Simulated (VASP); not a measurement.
## VASP inputs for CaBr2 (strained database structure)

INCAR

```
ISMEAR = -1
ENCUT = 520
SIGMA = 0.02
EDIFF = 1E-7
ISIF = 2
NBANDS = 33
IBRION = -1
PREC = Accurate
NELM = 120
LCHARG = .FALSE.
LREAL = .FALSE.
LASPH = .TRUE.
NSW = 0
LWAVE = .FALSE.
GGA = PE
```

KPOINTS

```
KPOINTS created by Atomic Simulation Environment
0
Gamma
4 4 6
0 0 0
```

KPOINTS_OPT

```
special points
6
Reciprocal
0.0000000000 0.0000000000 0.0000000000 1
0.0000000000 0.5000000000 0.0000000000 1
0.5000000000 0.5000000000 0.0000000000 1
0.0000000000 0.0000000000 0.5000000000 1
0.0000000000 0.5000000000 0.5000000000 1
0.5000000000 0.5000000000 0.5000000000 1
```

POSCAR

```
Ca Br
 1.0000000000000000
     6.7886102602999996    0.0000000000000000    0.0000000000000000
     0.0000000000000000    6.7886102602999996    0.0000000000000000
     0.0000000000000000    0.0000000000000000    4.3669222847000002
 Ca  Br
   2   4
Cartesian
  0.0000000000000000  0.0000000000000000  0.0000000000000000
  3.3943051301499998  3.3943051301499998  2.1834611423500001
  5.4437122148018329  1.3448980454981669  2.1834611423500001
  4.7392031756481670  4.7392031756481670  0.0000000000000000
  2.0494070846518331  2.0494070846518331  0.0000000000000000
  1.3448980454981669  5.4437122148018329  2.1834611423500001
```

VASP ran with the recommended PBE PAW datasets (48 valence electrons in the cell).

**Question.** What does this run give?

**Answer.** gap between bands v and c 4.44 eV; least direct gap 4.44 eV; pressure 0.9 GPa.

Band v is the last that the valence electrons fill when counted band by band, and c is the next. Levels in eV from the top of v:

```tsv
point	v−1	v	c	c+1
Γ	-0.27	0.00	4.44	4.58
X	-0.35	-0.35	4.86	4.86
M	-0.72	-0.72	4.72	4.72
Z	-0.75	-0.75	5.46	5.46
R	-0.56	-0.56	4.77	4.77
A	-0.40	-0.40	5.26	5.26
```

Run time: the PBE single point behind this (6 atoms in its input) took 2.5 min of wall time on one MPI rank of Intel Xeon Platinum 8488C. Command: `mpirun -np 1 vasp_std`. The host was shared, so the time is rough.
